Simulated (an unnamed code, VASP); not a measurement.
## AlNi: VASP beside the unnamed code

One calculation is typed for both programs; each brings its own data sets. How far apart do they land? The cell is taken from a series of runs on this material, whose earlier steps may have relaxed, scaled, displaced or heated it; both programs get it as it stands.

Main program and level: unnamed code; plane waves, with VASP 6.6.1 beside it; PBEsol.

## (1) The starting structure

It takes space group Pm-3m (No. 221, cubic). Conventional cell: a = 2.862 Å, b = 2.862 Å, c = 2.862 Å, α = 90.00°, β = 90.00°, γ = 90.00°. Nearest to Al lie 8 Ni at 2.48 Å. Ni has 8 Al at 2.48 Å nearest. Farther neighbours are not listed.

Structure file:

```cif
data_structure
_symmetry_space_group_name_H-M 'P 1'
_symmetry_Int_Tables_number 1
_cell_length_a 2.8620
_cell_length_b 2.8620
_cell_length_c 2.8620
_cell_angle_alpha 90.000
_cell_angle_beta 90.000
_cell_angle_gamma 90.000
_cell_volume 23.44
loop_
_atom_site_label
_atom_site_type_symbol
_atom_site_fract_x
_atom_site_fract_y
_atom_site_fract_z
_atom_site_occupancy
Al1 Al 0.00000 0.00000 0.00000 1
Ni2 Ni 0.50000 0.50000 0.50000 1
```

## (2) the unnamed code: zone-centre phonons, PBEsol

The unnamed code runs on its default PAW (the set named soft_2) files.

Second derivatives magnify differences that forces hide, and they need a tight electronic threshold.

input.yaml reads:

```yaml
crystal:
  lattice:
    - [2.8620225098, 0.0, 0.0]
    - [0.0, 2.8620225098, 0.0]
    - [0.0, 0.0, 2.8620225098]
  atoms:
    - { symbol: Al, position: [0.0, 0.0, 0.0] }
    - { symbol: Ni, position: [0.5, 0.5, 0.5] }
kpoints:
  mp_grid: { grid: [16, 16, 16] }
hamiltonian:
  xc: pbesol
scf:
  occupations: { method: methfessel_paxton, width: 0.2 }
  lower_state_search: "off"
output:
  eigenvalues: true
phonons:
  method: dfpt
  qmesh: [4, 4, 4]
  temperatures: { t_max: 1000, t_step: 50 }
  qpath:
    path:
      - [[0.0, 0.0, 0.0], [0.0, 0.5, 0.0], [0.5, 0.5, 0.0], [0.0, 0.0, 0.0], [0.5, 0.5, 0.5], [0.0, 0.5, 0.0]]
      - [[0.5, 0.5, 0.5], [0.5, 0.5, 0.0]]
    npoints: 10
```

On the command line:

```sh
dft run input.yaml --threads 8 --pin off --max-ram 16384MiB --backend cpu --events-out ev --progress --plain --runs-dir out
```

Numbers of over 12 decimals in the logs are rounded to 6 here.

What it wrote:

```text
Engine: dft, aarch64-unknown-linux-gnu
Pseudopotentials: kind: paw
Pseudopotential: Al, paw, valence charge 3, recommended cutoff 420 eV (normal), Al.paw
Pseudopotential: Ni, paw, valence charge 18, recommended cutoff 420 eV (normal), Ni.paw
Functional definition: PBEsol
  exchange = pbesol_x
  correlation = pbesol_c
Crystal: 2 atoms, lattice volume = 23.443 Å³
Basis set: ecut = 420 eV, 461 PW (Γ), exchange–correlation on 40×40×40 points (8 copies of the dense FFT grid, shifted against one another)
Bands: 15, of which v1, the nominal top of the filled ones, is band 11 counted from 1 (10 counted from 0)
Symmetry: 48 space group operations
k-points: 165 of 4096
Non-local potential: Al, projectors of the file, l = 0: 2, l = 1: 2, l = 2: 1
Non-local potential: Ni, projectors of the file, l = 0: 3, l = 1: 2, l = 2: 3, l = 3: 1
PAW form: soft (Blöchl's): semilocal exchange-correlation on the pseudo side does not see the compensation charge
PAW frozen core: Al, regenerated for the run's functional, and the local potential with it (the file was generated under x = pbe(κ = 0.804, μ = 0.219515), c = pbe(β = 0.066725))
PAW frozen core: Ni, regenerated for the run's functional, and the local potential with it (the file was generated under x = pbe(κ = 0.804, μ = 0.219515), c = pbe(β = 0.066725))
PAW one-centre angular grid: Al, 110 points (default); XC on 64 Gauss nodes
PAW one-centre angular grid: Ni, 590 points (default); XC on 64 Gauss nodes
Initial density: superposition of atomic densities (neutral atoms: chi_scale 0, normalization atom), corrected by the library's trained network
Initial wavefunctions: pseudopotential atomic-orbital guess
Functional: x = pbesol(κ = 0.804, μ = 0.123457), c = pbesol(β = 0.046)
SCF iter   1: F=—  HF=-6330.870405 eV  |F-HF|=—  |Δ(HF+E_count)|=         —  Δρ=1.87e-2  dr2=4.73e-2  ethr=1.77e-3  ⟨swp⟩=4.1  Hψ=11065  notcnv=0
preconditioner: auto → none  [metal: Δε(μ)=0.022 eV  Ē_g=9.758 eV  σ=0.200 eV  W_gap=0.09  n_scr=6 (ndim 8)  ℏωp=27.7 eV  f_vac=0.000  D(μ)=0.78/eV (n_scr^D=6)  sad-step TF]
SCF iter   2: F=—  HF=-6330.864583 eV  |F-HF|=—  |Δ(HF+E_count)|=   5.82e-3  S|Δr|=    0.00e0  Δρ=6.35e-3  dr2=6.20e-3  ethr=2.25e-4  ⟨swp⟩=1.2  Hψ=3826  notcnv=0  defer=1
SCF iter   3: F=—  HF=-6330.863886 eV  |F-HF|=—  |Δ(HF+E_count)|=   6.97e-4  S|Δr|=    0.00e0  Δρ=9.61e-4  dr2=1.54e-4  ethr=2.95e-5  ⟨swp⟩=1.0  Hψ=2443  notcnv=0  defer=9
SCF iter   4: F=—  HF=-6330.863864 eV  |F-HF|=—  |Δ(HF+E_count)|=   2.21e-5  S|Δr|=    0.00e0  Δρ=6.82e-5  dr2=3.62e-7  ethr=7.36e-7  ⟨swp⟩=1.4  Hψ=2673  notcnv=0  defer=9
SCF iter   5: F=—  HF=-6330.863873 eV  |F-HF|=—  |Δ(HF+E_count)|=   9.70e-6  S|Δr|=    0.00e0  Δρ=6.55e-6  dr2=5.25e-9  ethr=1.72e-9  ⟨swp⟩=2.0  Hψ=4052  notcnv=0  defer=9
SCF iter   6: F=—  HF=-6330.863873 eV  |F-HF|=—  |Δ(HF+E_count)|=   1.38e-9  S|Δr|=    0.00e0  Δρ=1.17e-6  dr2=1.74e-10  ethr=2.50e-11  ⟨swp⟩=1.3  Hψ=2625  notcnv=0  defer=9
SCF iter   7: F=-6330.863873 eV  HF=-6330.863873 eV  |F-HF|=2.73e-12  |Δ(HF+E_count)|=  3.55e-11  S|Δr|=    0.00e0  Δρ=1.07e-7  dr2=1.52e-12  ethr=1.00e-12  ⟨swp⟩=6.0  Hψ=10744  notcnv=0
SCF 1 converged in 7 iterations: F = -6330.863873 eV  dr2 = 1.52e-12
  greatest PAW one-centre occupation: 1.001 electrons in one spin orbital (limit 2), on the Ni atom at site 1 (counted from 0), in its partial waves of l = 1
phonons: the bands overlap, so this run is a metal and interpolates without the dipole-dipole term. If the crystal is really an insulator or semiconductor, its LO-TO splitting is missing
NSCF: frozen V_eff on 165 k-points
NSCF: frozen V_eff on 405 k-points
DFPT response loops at q = (0, 0, 0) (fractional): preconditioner auto → Kerker (q_TF=auto, 2.679 Å⁻¹) (partly filled bands, converged f_vac=0.000); β = 1.00, the filter's whole step (`scf.mixing.beta` (0.50) is not read by the response loops under this deck's `scf.mixing.preconditioner`; to damp them name `kerker` or `kerker_dos`, under which they read `scf.mixing.beta`, and type it under 1.00, their step now; both keys bind the ground state too); Broyden in place of MSR1
NSCF: frozen V_eff on 2592 k-points
DFPT response loops at q = (0, 0, 0.25) (fractional): mixed as the last ones told, above
NSCF: frozen V_eff on 1458 k-points
DFPT response loops at q = (0, 0, -0.5) (fractional): mixed as the last ones told, above
NSCF: frozen V_eff on 4608 k-points
DFPT response loops at q = (0, 0.25, 0.25) (fractional): mixed as the last ones told, above
NSCF: frozen V_eff on 2592 k-points
DFPT response loops at q = (0, 0.25, -0.5) (fractional): mixed as the last ones told, above
NSCF: frozen V_eff on 1458 k-points
DFPT response loops at q = (0, -0.5, -0.5) (fractional): mixed as the last ones told, above
NSCF: frozen V_eff on 4352 k-points
DFPT response loops at q = (0.25, 0.25, 0.25) (fractional): mixed as the last ones told, above
NSCF: frozen V_eff on 4608 k-points
DFPT response loops at q = (0.25, 0.25, -0.5) (fractional): mixed as the last ones told, above
NSCF: frozen V_eff on 2592 k-points
DFPT response loops at q = (0.25, -0.5, -0.5) (fractional): mixed as the last ones told, above
NSCF: frozen V_eff on 810 k-points
DFPT response loops at q = (-0.5, -0.5, -0.5) (fractional): mixed as the last ones told, above
SCF converged after 7 iterations
Stability not checked: this state was not tested for a lower state beside it, because cold or Methfessel-Paxton smearing, or corrected tetrahedra, fill the levels in a way that the test cannot read (fill_not_monotonic; see scf.lower_state_search)
Free energy (F): -6330.863873 eV
Harris-Foulkes:  -6330.863873 eV  (|F-HF|=2.73e-12)
Internal energy: -6330.864955 eV  (E = F + TS)
E sigma→0 (E₀):  -6330.864144 eV
Entropy (-TS):   0.001082 eV (0.541 meV/atom)
Fermi energy:    14.191500 eV
--- Per-component energies (eV) ---
  E_band       = -331.464568
  E_kinetic    = 312.160173
  E_local      = -4418.723535  (includes V_loc(G=0)·N_el)
  E_nonlocal   = 648.700707
  E_hartree    = 1900.203412
  E_xc         = -125.918455
  E_vxc        = -141.156216  (∫ρ·V_xc dr)
  E_paw        = -2052.798061  (= ΣΔE_a)
  E_vpaw       = -532.853018  (= ΣTr[D̂ρ^β])
  E_aug_tail   = 0.000389  (compensation charges beyond the density's cutoff)
  E_ewald      = -2594.706013
  E_core_change = 0.216428  (= ΣΔE_core)
  E_smearing   = 0.001082  (= −TS)
  E_closure    = 0.000000  (closes the sum)
  Σ components = -6330.863873   (vs F -6330.863873, Δ=0.00e0)
--- Band table (eV; the first three rows and the last of 165) ---
  k-point 0: bands = [... 7 lower, 12.6239, 12.6239, 12.6239, 19.7475, 19.7475, 19.7475, 22.3729, 22.3729]
  k-point 1: bands = [... 7 lower, 12.5911, 12.5911, 12.6274, 18.9505, 19.8443, 19.8443, 22.3754, 23.0987]
  k-point 2: bands = [... 7 lower, 12.5005, 12.5005, 12.6374, 17.5597, 20.1272, 20.1272, 22.3828, 24.2445]
  k-point 164: bands = [... 7 lower, 13.2014, 13.2014, 16.1234, 16.1234, 16.1234, 18.0750, 18.7631, 18.7631]
--- Phonons (Γ-DFPT): 2 representative perturbations + reference (Σ response iterations 6) ---
  ASR residual: 7.005e-5 → 0.000e0 eV/Å²; symmetrization residual: 2.271e-7 eV/Å²
  ASR residual per site (eV/Å²): 6.89e-5 7.00e-5
  Γ frequencies (cm⁻¹): 0.00 0.00 0.00 302.27 302.27 302.27
--- Phonons (arbitrary-q DFPT): 10 irreducible q on the 4×4×4 mesh ---
  q = [0.0000, 0.0000, 0.0000] (star 1, of the zone-centre solve; hermiticity 7.31e-8, symmetrization 2.01e-12): -0.00 -0.00 0.00 302.27 302.27 302.27
  q = [0.0000, 0.0000, 0.2500] (star 6, 4 solved perturbations in 4032 linear systems a pass and spin channel, the states on 1296 of 4096 k-point pairs; hermiticity 8.12e-8, symmetrization 4.76e-13): 121.34 121.34 146.05 288.31 288.31 336.06
  q = [0.0000, 0.0000, -0.5000] (star 3, 4 solved perturbations in 2268 linear systems a pass and spin channel, the states on 729 of 4096 k-point pairs; hermiticity 7.99e-9, symmetrization 1.98e-9): 172.67 172.67 208.27 269.98 269.98 373.33
  q = [0.0000, 0.2500, 0.2500] (star 12, 4 solved perturbations in 7056 linear systems a pass and spin channel, the states on 2304 of 4096 k-point pairs; hermiticity 2.41e-7, symmetrization 4.72e-14): 77.95 155.71 174.53 277.95 326.25 331.49
  q = [0.0000, 0.2500, -0.5000] (star 12, 6 solved perturbations on 1296 of 4096 k-point pairs; hermiticity 9.53e-8, symmetrization 5.33e-8): 135.79 162.86 185.67 266.02 324.10 368.48
  q = [0.0000, -0.5000, -0.5000] (star 3, 4 solved perturbations in 2268 linear systems a pass and spin channel, the states on 729 of 4096 k-point pairs; hermiticity 1.00e-7, symmetrization 2.80e-11): 130.43 130.43 196.23 262.32 359.20 359.20
  q = [0.2500, 0.2500, 0.2500] (star 8, 2 solved perturbations on 2176 of 4096 k-point pairs; hermiticity 6.81e-8, symmetrization 8.21e-13): 117.46 117.46 179.22 320.35 320.35 324.08
  q = [0.2500, 0.2500, -0.5000] (star 12, 4 solved perturbations in 7056 linear systems a pass and spin channel, the states on 2304 of 4096 k-point pairs; hermiticity 1.23e-7, symmetrization 5.70e-8): 145.54 148.79 150.15 308.56 320.00 361.69
  q = [0.2500, -0.5000, -0.5000] (star 6, 4 solved perturbations in 4032 linear systems a pass and spin channel, the states on 1296 of 4096 k-point pairs; hermiticity 6.54e-8, symmetrization 7.97e-9): 147.77 147.77 164.73 304.71 353.16 353.16
  q = [-0.5000, -0.5000, -0.5000] (star 1, 2 solved perturbations on 405 of 4096 k-point pairs; hermiticity 1.22e-10, symmetrization 6.12e-11): 170.00 170.00 170.00 343.08 343.08 343.08
  sum rule: each row above includes the acoustic sum rule's correction from the zone centre's row sums; it moved no ω² by more than (0.83 cm⁻¹)²
  mesh force constants: q→R imaginary residual 2.43e-18; ASR residual 7.005e-5 → 0.000e0 eV/Å²; symmetrization residual 3.553e-15 eV/Å²
  interpolated dispersion: 62 rows × 6 modes
  density of states and harmonic sums: on the 24×24×24 q-mesh, interpolated from the force constants of a 4×4×4 supercell (no non-analytic term)
  largest difference from the sums on the solved wave vectors: F 1.09e-2 eV, S 1.49e-5 and C_V 4.02e-6 eV/K
  zero-point energy: 0.086805 eV/cell   skipped modes (ω ≤ 0): 3   left out of the sums: 3.62e-5 of the cell's modes: C_V's classical limit lies that fraction below 3 k_B per atom; for a crystal, a wire or a layer, F and S can be off by more, and a phonons.interpolated_qmesh denser along its periods is the remedy for the sampling
```

Wall time 2.7 min (8 threads of Arm Neoverse V1, shared host); peak memory 2.2 GiB.

[end of part 1 of 2]

[Lines on the potential files, build, host, timing and source positions are cut from VASP's logs without a mark.]

[Logs are printed without paths, hosts, clocks, repeated set-up lines and the standing remarks that a program may print on its own settings, such as how far it seeks lower states.]

[Hosts, paths, dates, database ids (printed as entryN), source tags and the programs' standing remarks are cut or masked in the printed files.]

[VASP runs that did not converge can be left out without a line of their own.]
